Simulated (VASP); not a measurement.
A run of VASP 6.6.1:

File INCAR:

```
SYSTEM = ZnNi3C
PREC = Accurate
ENCUT = 520
EDIFF = 1E-7
ISMEAR = -1
SIGMA = 0.05
LREAL = .FALSE.
LASPH = .TRUE.
NELM = 120
ALGO = Normal
ISIF = 2
LWAVE = .FALSE.
LCHARG = .FALSE.
ISPIN = 2
MAGMOM = 0 1 1 1 0
LORBIT = 11
LMAXMIX = 4
GGA = PE
NBANDS = 35
```

Contents of KPOINTS:

```
Automatic mesh
0
G
  7 7 7
  0 0 0
```

Contents of POSCAR:

```
ZnNi3C
1.0
    3.7662530000      0.0000000000      0.0000000000
    0.0000000000      3.7662530000      0.0000000000
    0.0000000000      0.0000000000      3.7662530000
Zn Ni C
1 3 1
Direct
   -0.0030600000      0.0070100000      0.0036650000
    0.5108500000      0.0120390000      0.5142040000
    0.5176670000      0.4998640000     -0.0059710000
    0.0074880000      0.4945200000      0.5239250000
    0.5007190000      0.5106630000      0.4940360000
```

Potentials or basis: VASP PAW PBE potentials, release 64 (Zn, Ni, C).

Command:

```console
$ cat potpaw_PBE.64/Zn/POTCAR potpaw_PBE.64/Ni/POTCAR potpaw_PBE.64/C/POTCAR > POTCAR
$ mpirun -np 1 vasp_std > vasp.out
```

Hardware: 1 thread of Intel(R) Xeon(R) Platinum 8559C (Emerald Rapids) (shared host).

Estimate the wall time of this run.

Run time: 6.1 min on 1 thread of Intel(R) Xeon(R) Platinum 8559C (Emerald Rapids), on a shared host, peak memory 0.53 GiB. Counts: scf iterations 18, k points 172.
